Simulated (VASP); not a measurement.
# PbO (P4/nmm) in VASP: phonons with PBE+D3(BJ)

Aim: the phonons of PbO with PBE+D3(BJ).

Everything below comes from runs of VASP 6.6.1. Logs are shortened: lines on timing, memory, paths and dates and some standing lists are left out, and cuts for length are marked.

## (1) The cell of the first run

The structure is tetragonal, space group P4/nmm (No. 129). The conventional cell has a = 4.035 Å, b = 4.035 Å, c = 4.995 Å, α = 90.00°, β = 90.00°, γ = 90.00°. Pb (site symmetry 4mm) has 4 O at 2.34 Å within 3.1 Å. Within 3.1 Å of O (site symmetry -4m2) lie 4 Pb at 2.34 Å and 4 O at 2.85 Å.

## (2) Phonons, PBE+D3(BJ)

File INCAR:

```
SYSTEM = PbO
PREC     = Accurate       ! precision mode
ENCUT    = 520            ! plane-wave cutoff, eV
EDIFF    = 1E-8           ! SCF threshold, eV
ISMEAR   = 0              ! smearing method
SIGMA    = 0.01           ! smearing width, eV
LREAL    = .FALSE.        ! projectors in reciprocal space
LASPH    = .TRUE.         ! aspherical terms in the spheres
NELM     = 100            ! most SCF steps
ALGO     = Normal         ! electronic algorithm
ISIF     = 2              ! what is computed and relaxed
LWAVE    = .FALSE.        ! write WAVECAR
LCHARG   = .TRUE.         ! write CHGCAR
GGA      = PE             ! functional
IVDW     = 12             ! dispersion correction
IBRION   = 6              ! ionic algorithm
NFREE    = 2            
POTIM    = 0.015          ! step
NSW      = 1              ! ionic steps
```

File KPOINTS:

```
regular mesh
0
G
  6 6 6
  0 0 0
```

File POSCAR:

```
PbO
1.0
    4.0349864377      0.0000000000      0.0000000000
    0.0000000000      4.0349864377      0.0000000000
    0.0000000000      0.0000000000      4.9953381253
Pb O
2 2
Direct
    0.0000000000      0.5000000000      0.2376096255
    0.5000000000      0.0000000000      0.7623903745
    0.0000000000      0.0000000000      0.0000000000
    0.5000000000      0.5000000000      0.0000000000
```

Potentials or basis: VASP PAW PBE potentials, release 64 (Pb_d, O).

Started as:

```
> cat potpaw_PBE.64/Pb_d/POTCAR potpaw_PBE.64/O/POTCAR > POTCAR
> mpirun -np 1 vasp_std > vasp.out
```

OUTCAR:

```text
SYSTEM = PbO
   PREC = Accurate
   ENCUT = 520
   EDIFF = 1E-8
   ISMEAR = 0
   LREAL = .FALSE.
   LASPH = .TRUE.
   NELM = 100
   ISIF = 2
   GGA = PE
   IVDW = 12
   IBRION = 6
   NFREE = 2
   POTIM = 0.015
   NSW = 1
 IVDW          = 12

 ion  position               nearest neighbor table
   1  0.000  0.500  0.238-   3 2.34   4 2.34   3 2.34   4 2.34   2 3.71   2 3.71   2 3.71   2 3.71
                             2 3.87   2 3.87   2 3.87   2 3.87
   2  0.500  0.000  0.762-   3 2.34   4 2.34   4 2.34   3 2.34   1 3.71   1 3.71   1 3.71   1 3.71
                             1 3.87   1 3.87   1 3.87   1 3.87
   3  0.000  0.000  0.000-   1 2.34   2 2.34   1 2.34   2 2.34
   4  0.500  0.500  0.000-   1 2.34   2 2.34   2 2.34   1 2.34

  LATTYP: Found a simple tetragonal cell.
 ALAT       =     4.0349864377
 C/A-ratio  =     1.2380061748

  Lattice vectors:

 A1 = (   4.0349864377,   0.0000000000,   0.0000000000)
 A2 = (   0.0000000000,   4.0349864377,   0.0000000000)
 A3 = (   0.0000000000,   0.0000000000,   4.9953381253)

Analysis of symmetry for initial positions (statically):
=====================================================================
 Subroutine PRICEL returns:
 Original cell was already a primitive cell.

 Routine SETGRP: Setting up the symmetry group for a
 simple tetragonal supercell.

 Subroutine GETGRP returns: Found 16 space group operations
 (whereof  8 operations were pure point group operations)
 out of a pool of 16 trial point group operations.

The static configuration has the point symmetry D_2d.
 The point group associated with its full space group is D_4h.

Analysis of symmetry for dynamics (positions and initial velocities):
=====================================================================
 Subroutine PRICEL returns:
 Original cell was already a primitive cell.

 Routine SETGRP: Setting up the symmetry group for a
 simple tetragonal supercell.

 Subroutine GETGRP returns: Found 16 space group operations
 (whereof  8 operations were pure point group operations)
 out of a pool of 16 trial point group operations.

The dynamic configuration has the point symmetry D_2d.
 The point group associated with its full space group is D_4h.

 Subroutine INISYM returns: Found 16 space group operations
 (whereof  8 operations are pure point group operations),
 and found     1 'primitive' translations

----------------------------------------------------------------------------------------

                                     Primitive cell

  volume of cell :      81.3297

  direct lattice vectors                    reciprocal lattice vectors
     4.034986438  0.000000000  0.000000000     0.247832308  0.000000000  0.000000000
     0.000000000  4.034986438  0.000000000     0.000000000  0.247832308  0.000000000
     0.000000000  0.000000000  4.995338125     0.000000000  0.000000000  0.200186649

  length of vectors
     4.034986438  4.034986438  4.995338125     0.247832308  0.247832308  0.200186649

  position of ions in fractional coordinates (direct lattice)
     0.000000000  0.500000000  0.237609625
     0.500000000  0.000000000  0.762390375
     0.000000000  0.000000000  0.000000000
     0.500000000  0.500000000  0.000000000

  ion indices of the primitive-cell ions
   primitive index   ion index
                 1           1
                 2           2
                 3           3
                 4           4

----------------------------------------------------------------------------------------

 KPOINTS: regular mesh

Automatic generation of k-mesh.
 Grid dimensions read from file:
 generate k-points for:    6    6    6

 Generating k-lattice:

  Cartesian coordinates                     Fractional coordinates (reciprocal lattice)
     0.041305385  0.000000000  0.000000000     0.166666667  0.000000000  0.000000000
[... 39 lines left out ...]
  0.500000  0.000000  0.333333      4.000000
 [... further k-points ...]
   k-points           NKPTS =     40   k-points in BZ     NKDIM =     40   number of bands    NBANDS=     24
   number of dos      NEDOS =    301   number of ions     NIONS =      4
   total plane-waves  NPLWV =  36000
   dimension x,y,z NGX =    30 NGY =   30 NGZ =   40
   dimension x,y,z NGXF=    60 NGYF=   60 NGZF=   80
   ions per type =               2   2
   NGX,Y,Z   is equivalent  to a cutoff of  12.36, 12.36, 13.31 a.u.
   NGXF,Y,Z  is equivalent  to a cutoff of  24.72, 24.72, 26.62 a.u.
 SYSTEM =  PbO
   PREC   = accura    normal or accurate (medium, high low for compatibility)
   ISTART =      0    job   : 0-new  1-cont  2-samecut
   ICHARG =      2    charge: 1-file 2-atom 10-const
   ISPIN  =      1    spin polarized calculation?
   LNONCOLLINEAR =      F non collinear calculations
   LSORBIT =      F    spin-orbit coupling
   LASPH  =      T    aspherical Exc in radial PAW
   ENCUT  =  520.0 eV  38.22 Ry    6.18 a.u.   7.50  7.50  9.29*2*pi/ulx,y,z
   NELM   =    100;   NELMIN=  2; NELMDL= -5     # of ELM steps
   EDIFF  = 0.1E-07   stopping-criterion for ELM
   LREAL  =      F    real-space projection
   EDIFFG = 0.1E-06   stopping-criterion for IOM
   NSW    =     85    number of steps for IOM
   IBRION =      6    ionic relax: 0-MD 1-quasi-New 2-CG
   NFREE  =      2    steps in history (QN), initial steepest desc. (CG)
   ISIF   =      2    stress and relaxation
   ISYM   =      2    0-nonsym 1-usesym 2-fastsym
   POTIM  = 0.0150    time-step for ionic-motion
   TEBEG  =    0.0;   TEEND  =   0.0 temperature during run
   PSTRESS=    0.0 pullay stress
   NELECT =      40.0000    total number of electrons
   NUPDOWN=      -1.0000    fix difference up-down
   EMIN   =  10.00;   EMAX   =-10.00  energy-range for DOS
   EFERMI =   0.00;   METHOD = LEGACY
   ISMEAR =     0;   SIGMA  =   0.01  broadening in eV -4-tet -1-fermi 0-gaus
   EFERMI_NEDOS =   21; number of points for ismear=-14 and -15
   IALGO  =     38    algorithm
   IMIX   =      4    mixing-type and parameters
     AMIX     =   0.40;   BMIX     =  1.00
     AMIX_MAG =   1.60;   BMIX_MAG =  1.00
  volume/ion in A,a.u.               =      20.33       137.21
  Fermi-wavevector in a.u.,A,eV,Ry     =   1.292246  2.441991 22.720360  1.669899
  Thomas-Fermi vector in A             =   2.423966
   LORBIT       =      0    0 simple, 1 ext, 2 COOP (PROOUT), +10 PAW based schemes
   GGA     = PE    functional components
   LHFCALC =     F    Hartree Fock is set to
   AEXX    =    0.0000 exact exchange contribution
   IVDW    =    12    specifies the selected vdW correction
   LEPSILON=     F    determine dielectric tensor
   LRPA    =     F    only Hartree local field effects (RPA)
 finite differences with symmetry
 non-spin polarized calculation
 Gauss-broadening in eV      SIGMA  =   0.01
  energy-cutoff  :      520.00
  volume of cell :       81.33
 maximum number of plane-waves:      2216
   NGX = 15   NGY = 15   NGZ = 19

--------------------------------------- Ionic step        1  -------------------------------------------

 number of electron      40.0000001 magnetization

 Free energy of the ion-electron system (eV)
  ---------------------------------------------------
  ext. energy  EPLUGINS =         0.00000000
  ---------------------------------------------------
  free energy    TOTEN  =       -21.46476071 eV

  energy without entropy =      -21.46476071  energy(sigma->0) =      -21.46476071

------------------------ aborting loop because EDIFF is reached ----------------------------------------

 Edisp (eV)   -0.93336

 E8    (eV) :    -0.4280
[... 327 lines left out ...]
--------------------------------------- Ionic step        9  -------------------------------------------

 number of electron      40.0000004 magnetization

 Free energy of the ion-electron system (eV)
  ---------------------------------------------------
  ext. energy  EPLUGINS =         0.00000000
  ---------------------------------------------------
  free energy    TOTEN  =       -21.46395365 eV

  energy without entropy =      -21.46395365  energy(sigma->0) =      -21.46395365

 E-fermi :   4.8457     XC(G=0):  -9.7247

 val. band max:        4.7992304061   @ k =   0.0000   0.1667   0.0000
 cond. band min:       6.0892937176   @ k =   0.5000   0.5000   0.0000
 fundamental gap:      1.2900633115
 Fermi energy:         4.8457023345

 k-point     1 :       0.0000    0.0000    0.0000
  band No.  band energies     occupation
      1     -13.2564      2.00000
      2     -12.8193      2.00000
      3     -11.1215      2.00000
      4     -11.1212      2.00000
      5     -11.0708      2.00000
      6     -11.0328      2.00000
[... 637 lines left out ...]
     23      11.0673      0.00000
     24      11.1267      0.00000

 [... further k-points ...]

------------------------ aborting loop because EDIFF is reached ----------------------------------------

 Edisp (eV)   -0.93336

 E8    (eV) :    -0.4280
[... 27 lines left out ...]
  FREE ENERGIE OF THE ION-ELECTRON SYSTEM (eV)
  ---------------------------------------------------
  free  energy   TOTEN  =       -22.3973126118 eV

  energy  without entropy=      -22.3973126118  energy(sigma->0) =      -22.39731261

 INTERNAL STRAIN TENSORS FROM DISPLACED ATOMS
 ============================================

 INTERNAL STRAIN TENSOR FOR ION    1 for displacements in x,y,z  (eV/Angst):
          X           Y           Z          XY          YZ          ZX
  --------------------------------------------------------------------------------
  x     0.00000     0.00000     0.00000     0.00000     0.00000    -5.62874
  y     0.00000     0.00000     0.00000     0.00000    -5.62876     0.00000
  z   -10.93096   -10.93096   -16.22270     0.00000     0.00000     0.00000

 INTERNAL STRAIN TENSOR FOR ION    4 for displacements in x,y,z  (eV/Angst):
          X           Y           Z          XY          YZ          ZX
  --------------------------------------------------------------------------------
  x     0.00000     0.00000     0.00000     0.00000     0.00000     3.41296
  y     0.00000     0.00000     0.00000     0.00000    -3.41298     0.00000
  z     7.34465    -7.34465     0.00000     0.00000     0.00000     0.00000

 Eigenvectors and eigenvalues of the dynamical matrix
 ----------------------------------------------------

   1 f  =   11.873828 THz    74.605461 2PiTHz  396.068264 cm-1    49.106184 meV
             X         Y         Z           dx          dy          dz
      0.000000  2.017493  1.186940     0.006424   -0.050852   -0.000000
      2.017493  0.000000  3.808398    -0.006424    0.050852   -0.000000
      0.000000  0.000000  0.000000     0.088387    0.699686    0.000000
      2.017493  2.017493  0.000000    -0.088387   -0.699686    0.000000
[... 71 lines left out ...]
  12 f/i=    0.009287 THz     0.058353 2PiTHz    0.309785 cm-1     0.038408 meV
             X         Y         Z           dx          dy          dz
      0.000000  2.017493  1.186940     0.172398    0.658869   -0.000000
      2.017493  0.000000  3.808398     0.172398    0.658869   -0.000000
      0.000000  0.000000  0.000000     0.048143    0.183991   -0.000000
      2.017493  2.017493  0.000000     0.048143    0.183991   -0.000000

 ELASTIC MODULI CONTR FROM IONIC RELAXATION (kBar)
 Direction    XX          YY          ZZ          XY          YZ          ZX
 --------------------------------------------------------------------------------
 XX        -627.0140     28.4995   -444.1291      0.0000     -0.0000      0.0000
 YY          28.4995   -627.0140   -444.1291      0.0000     -0.0000      0.0000
 ZZ        -444.1291   -444.1291   -659.1342      0.0000     -0.0000      0.0000
 XY           0.0000      0.0000      0.0000      0.0000      0.0000      0.0000
 YZ          -0.0000     -0.0000     -0.0000      0.0000   -225.3281      0.0000
 ZX           0.0000      0.0000      0.0000      0.0000      0.0000   -225.3268
 --------------------------------------------------------------------------------
```

Run time: 9.5 min. Hardware: 1 thread of Intel Xeon Platinum 8488C (Sapphire Rapids), shared host; peak memory 0.37 GiB.

Results:

| Quantity | Value |
| --- | --- |
| Highest phonon frequency at Γ, LO-TO splitting left out | 396 cm⁻¹ |
| Dispersion energy per atom | -0.233 eV |

Phonon frequencies in cm⁻¹ (negative: imaginary):
| q point | frequencies |
| --- | --- |
| (0.000, 0.000, 0.000) | 0 0 0 82 82 144 244 244 332 379 396 396 |

Caveat: spin-orbit coupling is left out, which moves the levels of the heavy elements.
